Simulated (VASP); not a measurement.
# TiO (P1) in VASP: relaxation of cell and atoms with PBEsol

Aim: the relaxation of cell and atoms of TiO with PBEsol.

All numbers are computed with VASP 6.6.1; they aren't measurements. Logs are shortened: lines on timing, memory, paths and dates and some standing lists are left out, and cuts for length are marked.

**1. The cell of the first run**

The typed cell holds 6 atoms: a = 4.989 Å, b = 4.989 Å, c = 2.873 Å, α = 90.00°, β = 90.00°, γ = 120.00°.

**2. Relaxation of cell and atoms, PBEsol**

Input file INCAR:

```
PREC     = Accurate       # precision mode
ENCUT    = 600            # plane-wave cutoff, eV
EDIFF    = 1E-7           # SCF threshold, eV
ISMEAR   = 0              # smearing method
SIGMA    = 0.1            # smearing width, eV
LREAL    = F              # projectors in reciprocal space
LASPH    = T              # aspherical terms in the spheres
NELM     = 80             # most SCF steps
ALGO     = Normal         # electronic algorithm
ISIF     = 3              # what is computed and relaxed
LWAVE    = F              # write WAVECAR
LCHARG   = F              # write CHGCAR
GGA      = PS             # functional
IBRION   = 2              # ionic algorithm
NSW      = 100            # ionic steps
EDIFFG   = -0.005         # ionic threshold
```

Input file KPOINTS:

```
Automatic mesh
0
Gamma
  6 6 8
```

Input file POSCAR:

```
TiO
1.0
    4.9890877720      0.0000000000      0.0000000000
   -2.4945438860      4.3206767523      0.0000000000
    0.0000000000      0.0000000000      2.8733134400
Ti O
3 3
Direct
    0.6910068294      0.3155284634      0.4862740106
    0.3450658536      0.6423257171      0.4575387197
   -0.0283234615     -0.0118423111      0.0102808030
    0.6219329138      0.6316854141      0.0603204162
    0.3769348873      0.0228696307      0.0169958691
   -0.0273553912      0.3813499830      0.0160217750
```

Potentials or basis: VASP PAW PBE potentials, release 64 (Ti_sv, O).

Command:

```bash
$ cat potpaw_PBE.64/Ti_sv/POTCAR potpaw_PBE.64/O/POTCAR > POTCAR
$ mpirun -np 1 vasp_std > vasp.out
```

OUTCAR:

```text
PREC = Accurate
   ENCUT = 600
   EDIFF = 1E-7
   ISMEAR = 0
   LREAL = F
   LASPH = T
   NELM = 80
   ISIF = 3
   GGA = PS
   IBRION = 2
   NSW = 100
   EDIFFG = -0.005

 ion  position               nearest neighbor table
   1  0.691  0.316  0.486-   6 1.86   6 1.98   5 2.03   5 2.15   4 2.16   4 2.42   2 2.83   2 2.91
                             2 2.91
   2  0.345  0.642  0.458-   4 1.81   6 2.08   5 2.22   4 2.23   6 2.30   5 2.43   1 2.83   1 2.91
                             1 2.91
   3  0.972  0.988  0.010-   4 1.77   5 1.94   6 1.96
   4  0.622  0.632  0.060-   3 1.77   2 1.81   1 2.16   2 2.23   1 2.42
   5  0.377  0.023  0.017-   3 1.94   1 2.03   1 2.15   2 2.22   2 2.43
   6  0.973  0.381  0.016-   1 1.86   3 1.96   1 1.98   2 2.08   2 2.30

  LATTYP: Found a hexagonal cell.
 ALAT       =     4.9890877720
 C/A-ratio  =     0.5759196012

  Lattice vectors:

 A1 = (   4.9890877720,   0.0000000000,   0.0000000000)
 A2 = (  -2.4945438860,   4.3206767523,   0.0000000000)
 A3 = (   0.0000000000,   0.0000000000,   2.8733134400)

Analysis of symmetry for initial positions (statically):
=====================================================================
 Subroutine PRICEL returns:
 Original cell was already a primitive cell.

 Routine SETGRP: Setting up the symmetry group for a
 hexagonal supercell.

 Subroutine GETGRP returns: Found  1 space group operations
 (whereof  1 operations were pure point group operations)
 out of a pool of 24 trial point group operations.

The static configuration has the point symmetry C_1 .

Analysis of symmetry for dynamics (positions and initial velocities):
=====================================================================
 Subroutine PRICEL returns:
 Original cell was already a primitive cell.

 Routine SETGRP: Setting up the symmetry group for a
 hexagonal supercell.

 Subroutine GETGRP returns: Found  1 space group operations
 (whereof  1 operations were pure point group operations)
 out of a pool of 24 trial point group operations.

The dynamic configuration has the point symmetry C_1 .

 Subroutine INISYM returns: Found  1 space group operations
 (whereof  1 operations are pure point group operations),
 and found     1 'primitive' translations

----------------------------------------------------------------------------------------

                                     Primitive cell

  volume of cell :      61.9378

  direct lattice vectors                    reciprocal lattice vectors
     4.989087772  0.000000000  0.000000000     0.200437444  0.115722612  0.000000000
    -2.494543886  4.320676752  0.000000000     0.000000000  0.231445224  0.000000000
     0.000000000  0.000000000  2.873313440     0.000000000  0.000000000  0.348030252

  length of vectors
     4.989087772  4.989087772  2.873313440     0.231445224  0.231445224  0.348030252

  position of ions in fractional coordinates (direct lattice)
     0.691006829  0.315528463  0.486274011
     0.345065854  0.642325717  0.457538720
     0.971676538  0.988157689  0.010280803
     0.621932914  0.631685414  0.060320416
     0.376934887  0.022869631  0.016995869
     0.972644609  0.381349983  0.016021775

  ion indices of the primitive-cell ions
   primitive index   ion index
                 1           1
                 2           2
                 3           3
                 4           4
                 5           5
                 6           6

----------------------------------------------------------------------------------------

 KPOINTS: Automatic mesh

Automatic generation of k-mesh.
 Grid dimensions read from file:
 generate k-points for:    6    6    8

 Generating k-lattice:

  Cartesian coordinates                     Fractional coordinates (reciprocal lattice)
     0.033406241  0.019287102  0.000000000     0.166666667  0.000000000  0.000000000
     0.000000000  0.038574204  0.000000000     0.000000000  0.166666667  0.000000000
     0.000000000  0.000000000  0.043503781     0.000000000  0.000000000  0.125000000

  Length of vectors
     0.038574204  0.038574204  0.043503781

  Shift w.r.t. Gamma in fractional coordinates (k-lattice)
     0.000000000  0.000000000  0.000000000

 Subroutine IBZKPT returns following result:
 ===========================================

 Found    148 irreducible k-points:

 Following reciprocal coordinates:
            Coordinates               Weight
  0.000000  0.000000  0.000000      1.000000
  0.166667  0.000000  0.000000      2.000000
  0.000000  0.166667  0.000000      2.000000
 -0.166667  0.166667  0.000000      2.000000
  0.333333  0.000000  0.000000      2.000000
  0.000000  0.333333  0.000000      2.000000
[... 16 lines left out ...]
  0.000000  0.166667  0.125000      2.000000
 -0.166667  0.166667  0.125000      2.000000
 [... further k-points ...]
   k-points           NKPTS =    148   k-points in BZ     NKDIM =    148   number of bands    NBANDS=     32
   number of dos      NEDOS =    301   number of ions     NIONS =      6
   total plane-waves  NPLWV =  38400
   dimension x,y,z NGX =    40 NGY =   40 NGZ =   24
   dimension x,y,z NGXF=    80 NGYF=   80 NGZF=   48
   ions per type =               3   3
   NGX,Y,Z   is equivalent  to a cutoff of  13.33, 13.33, 13.89 a.u.
   NGXF,Y,Z  is equivalent  to a cutoff of  26.66, 26.66, 27.77 a.u.
 SYSTEM =  unknown system
   PREC   = accura    normal or accurate (medium, high low for compatibility)
   ISTART =      0    job   : 0-new  1-cont  2-samecut
   ICHARG =      2    charge: 1-file 2-atom 10-const
   ISPIN  =      1    spin polarized calculation?
   LNONCOLLINEAR =      F non collinear calculations
   LSORBIT =      F    spin-orbit coupling
   LASPH  =      T    aspherical Exc in radial PAW
   ENCUT  =  600.0 eV  44.10 Ry    6.64 a.u.   9.96  9.96  5.74*2*pi/ulx,y,z
   NELM   =     80;   NELMIN=  2; NELMDL= -5     # of ELM steps
   EDIFF  = 0.1E-06   stopping-criterion for ELM
   LREAL  =      F    real-space projection
   EDIFFG = -.5E-02   stopping-criterion for IOM
   NSW    =    100    number of steps for IOM
   IBRION =      2    ionic relax: 0-MD 1-quasi-New 2-CG
   NFREE  =      1    steps in history (QN), initial steepest desc. (CG)
   ISIF   =      3    stress and relaxation
   ISYM   =      2    0-nonsym 1-usesym 2-fastsym
   POTIM  = 0.5000    time-step for ionic-motion
   TEBEG  =    0.0;   TEEND  =   0.0 temperature during run
   PSTRESS=    0.0 pullay stress
   NELECT =      54.0000    total number of electrons
   NUPDOWN=      -1.0000    fix difference up-down
   EMIN   =  10.00;   EMAX   =-10.00  energy-range for DOS
   EFERMI =   0.00;   METHOD = LEGACY
   ISMEAR =     0;   SIGMA  =   0.10  broadening in eV -4-tet -1-fermi 0-gaus
   EFERMI_NEDOS =   21; number of points for ismear=-14 and -15
   IALGO  =     38    algorithm
   IMIX   =      4    mixing-type and parameters
     AMIX     =   0.40;   BMIX     =  1.00
     AMIX_MAG =   1.60;   BMIX_MAG =  1.00
  volume/ion in A,a.u.               =      10.32        69.66
  Fermi-wavevector in a.u.,A,eV,Ry     =   1.563942  2.955423 33.278709  2.445916
  Thomas-Fermi vector in A             =   2.666639
   LORBIT       =      0    0 simple, 1 ext, 2 COOP (PROOUT), +10 PAW based schemes
   GGA     = PS    functional components
   LHFCALC =     F    Hartree Fock is set to
   AEXX    =    0.0000 exact exchange contribution
   IVDW    =     0    specifies the selected vdW correction
   LEPSILON=     F    determine dielectric tensor
   LRPA    =     F    only Hartree local field effects (RPA)
 conjugate gradient relaxation of ions
 non-spin polarized calculation
 Gauss-broadening in eV      SIGMA  =   0.10
  energy-cutoff  :      600.00
  volume of cell :       61.94
 maximum number of plane-waves:      2088
   NGX = 19   NGY = 19   NGZ = 11

--------------------------------------- Ionic step        1  -------------------------------------------

 number of electron      54.0000000 magnetization

 Free energy of the ion-electron system (eV)
  ---------------------------------------------------
  ext. energy  EPLUGINS =         0.00000000
  ---------------------------------------------------
  free energy    TOTEN  =       -55.03936608 eV

  energy without entropy =      -55.02710180  energy(sigma->0) =      -55.03323394

------------------------ aborting loop because EDIFF is reached ----------------------------------------

  FORCE on cell =-STRESS in cart. coord.  units (eV):
  Direction    XX          YY          ZZ          XY          YZ          ZX
  --------------------------------------------------------------------------------------
  -------------------------------------------------------------------------------------
  Total        5.9018434      3.4747941      3.5928206      2.2545759      0.2389372     -3.6364538
  in kB      152.6660038     89.8842790     92.9373290     58.3202686      6.1807104    -94.0660128
  external PRESSURE =     111.8292039 kB  Pullay stress =       0.0000000 kB
[... 67 lines left out ...]
--------------------------------------- Ionic step        3  -------------------------------------------

 number of electron      54.0000001 magnetization

 E-fermi :   9.7777     XC(G=0): -12.3649

 val. band max:        9.7715190103   @ k =  -0.1667   0.1667   0.3750
 cond. band min:       9.7784945017   @ k =   0.0000  -0.1667   0.1250
 fundamental gap:      0.0069754914
 Fermi energy:         9.7776629422

 k-point     1 :       0.0000    0.0000    0.0000
  band No.  band energies     occupation
      1     -48.2536      2.00000
      2     -48.1867      2.00000
      3     -47.7559      2.00000
      4     -24.8170      2.00000
      5     -24.6956      2.00000
      6     -24.5461      2.00000
[... 829 lines left out ...]
     31      10.5870      0.00000
     32      10.8134      0.00000

 [... further k-points ...]

------------------------ aborting loop because EDIFF is reached ----------------------------------------

  FORCE on cell =-STRESS in cart. coord.  units (eV):
  Direction    XX          YY          ZZ          XY          YZ          ZX
  --------------------------------------------------------------------------------------
  -------------------------------------------------------------------------------------
  Total       -5.7030325     -4.6283706     -5.9336183     -1.2779684      0.2668704      1.3990419
  in kB     -139.2786536   -113.0334131   -144.9099891    -31.2103643      6.5174719     34.1672045
  external PRESSURE =    -132.4073520 kB  Pullay stress =       0.0000000 kB
[... 21 lines left out ...]
  FREE ENERGIE OF THE ION-ELECTRON SYSTEM (eV)
  ---------------------------------------------------
  free  energy   TOTEN  =       -56.3122836057 eV

  energy  without entropy=      -56.3049241798  energy(sigma->0) =      -56.30860389

[... ionic steps 4 to 11 ...]

--------------------------------------- Ionic step       12  -------------------------------------------

 number of electron      53.9999999 magnetization

------------------------ aborting loop because EDIFF is reached ----------------------------------------
[... 75 lines left out ...]
--------------------------------------- Ionic step       14  -------------------------------------------

 number of electron      53.9999999 magnetization

 Free energy of the ion-electron system (eV)
  ---------------------------------------------------
  ext. energy  EPLUGINS =         0.00000000
  ---------------------------------------------------
  free energy    TOTEN  =       -56.87540675 eV

  energy without entropy =      -56.86997341  energy(sigma->0) =      -56.87269008

 E-fermi :  10.8614     XC(G=0): -12.8212

 val. band max:       10.8375339077   @ k =   0.0000   0.1667   0.1250
 cond. band min:      10.9055596673   @ k =   0.1667   0.0000   0.0000
 fundamental gap:      0.0680257595
 Fermi energy:        10.8614036334

 k-point     1 :       0.0000    0.0000    0.0000
  band No.  band energies     occupation
      1     -47.1805      2.00000
      2     -47.0919      2.00000
      3     -46.6008      2.00000
      4     -23.7771      2.00000
      5     -23.7768      2.00000
      6     -23.4559      2.00000
[... 829 lines left out ...]
     31      11.8696      0.00000
     32      11.9758      0.00000

 [... further k-points ...]

------------------------ aborting loop because EDIFF is reached ----------------------------------------

  FORCE on cell =-STRESS in cart. coord.  units (eV):
  Direction    XX          YY          ZZ          XY          YZ          ZX
  --------------------------------------------------------------------------------------
  -------------------------------------------------------------------------------------
  Total        0.0196781      0.0265046      0.0178359     -0.0019655     -0.0036840      0.0059209
  in kB        0.5210077      0.7017515      0.4722335     -0.0520385     -0.0975397      0.1567655
  external PRESSURE =       0.5649976 kB  Pullay stress =       0.0000000 kB
[... 21 lines left out ...]
  FREE ENERGIE OF THE ION-ELECTRON SYSTEM (eV)
  ---------------------------------------------------
  free  energy   TOTEN  =       -56.8754067465 eV

  energy  without entropy=      -56.8699734071  energy(sigma->0) =      -56.87269008

 reached required accuracy - stopping structural energy minimisation
```

Wall time 27 min (1 thread of Intel Xeon 6975P-C (Granite Rapids), shared host); peak memory 0.43 GiB.

Results:

```
Free energy                            : -56.8754 eV
Relaxed volume                         : 10.09 Å³/atom
Relaxed cell                           : a = 4.961 Å, b = 4.960 Å, c = 2.840 Å, α = 89.99°, β = 90.01°, γ = 120.00°
Space group after relaxing (to 0.05 Å) : P-62m (No. 189)
Energy gained by relaxing              : 306.0 meV/atom
Ionic steps                            : 14
Pressure after relaxing                : 0.1 GPa
Largest force after relaxing           : 0.004 eV/Å
Band gap on the k mesh                 : zero (band 27 reaches 11.55 eV, above the bottom of band 28 at 10.02 eV)
```

Forces in eV/Å, atoms in the order of the input:
```
Ti   0.004  0.001  0.002
Ti  -0.001 -0.001  0.001
Ti   0.000 -0.001  0.000
O   -0.003  0.001  0.001
O    0.004 -0.001 -0.001
O   -0.002  0.001 -0.002
```

Step by step:
```tsv
step	energy change (eV)	largest force (eV/Å)	pressure (GPa)	volume (Å³)
1	0.0000	5.0801	11.18	61.94
2	-0.8801	1.8300	-19.45	68.54
3	-1.2729	1.4480	-13.24	65.60
4	-1.7152	0.9307	6.02	59.39
5	-1.7334	1.0234	2.15	60.32
6	-1.8234	0.3712	-0.25	60.64
7	-1.8234	0.3713	-0.25	60.64
8	-1.8345	0.1154	-0.05	60.55
9	-1.8345	0.1136	-0.05	60.55
10	-1.8359	0.0348	0.06	60.52
11	-1.8359	0.0399	0.09	60.51
12	-1.8360	0.0096	-0.08	60.55
13	-1.8360	0.0102	-0.09	60.55
14	-1.8360	0.0042	0.06	60.51
```

Final structure:
```
Ti O
1.0
     4.96058   -0.00010    0.00050
    -2.48013    4.29584   -0.00034
    -0.00058    0.00025    2.83970
Ti O
3 3
Direct
  0.66317 0.33030 0.50789
  0.32989 0.66366 0.50790
  0.99654 0.99700 0.00791
  0.60174 0.60213 0.00787
  0.39134 0.99700 0.00792
  0.99657 0.39183 0.00796
```

Caveat: the PAW data sets were made with another functional, which shifts forces and pressure a little; semilocal functionals often make such compounds metallic where correlation or magnetic order opens a gap, which also shifts bond lengths.
